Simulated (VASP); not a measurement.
Runs of VASP 6.6.1 on RbSrCl3. All rows change the cell; the cell of one of them follows. Symmetry: P4/mmm, No. 123, tetragonal system. The conventional cell has a = 5.867 Å, b = 5.867 Å, c = 5.696 Å, α = 90.00°, β = 90.00°, γ = 90.00°. Rb (site symmetry 4/mmm) has 12 Cl at 4.09 to 4.15 Å as nearest neighbours. Sr (site symmetry 4/mmm) has 6 Cl at 2.85 to 2.93 Å as nearest neighbours. Around Cl (site symmetry mmm) lie 2 Sr at 2.93 Å. Cl (site symmetry 4/mmm) has 2 Sr at 2.85 Å as nearest neighbours. The cell comes from a database or a generator and needn't be the stable form of this composition.

```csv
cell,gap on the mesh (eV),pressure (GPa)
"strain +0.030 along x and y, +0.000 along z, atoms carried along",4.49,-1.0
"strain +0.030 along x and y, -0.030 along z, atoms carried along",4.54,(a)
"strain +0.000 along x and y, -0.030 along z, atoms carried along",4.68,0.7
"strain +0.000 along x and y, +0.030 along z, atoms carried along",4.54,(b)
```

Alike in all rows: task single point; level PBE; potentials or basis VASP PAW PBE potentials, release 64 (Rb_sv, Sr_sv, Cl); no spin polarisation; k mesh 4 × 4 × 4; cutoff (eV) 520; smearing gaussian 0.05 eV.

Question: Estimate the missing entries.

Answer: (a) -0.4; (b) -0.5.

A k mesh can miss the band edges, and the runs leave out spin-orbit coupling on Rb, Sr.

Time and hardware: 4 timed runs behind this (PBE single point; inputs of 5 atoms) needed 89 s to 3.6 min of wall time each, on one MPI rank of Intel Xeon Platinum 8259CL (Skylake/Cascade Lake). Launch command: `mpirun -np 1 vasp_std > vasp.out`. The hosts were shared with other jobs, which can slow a run.
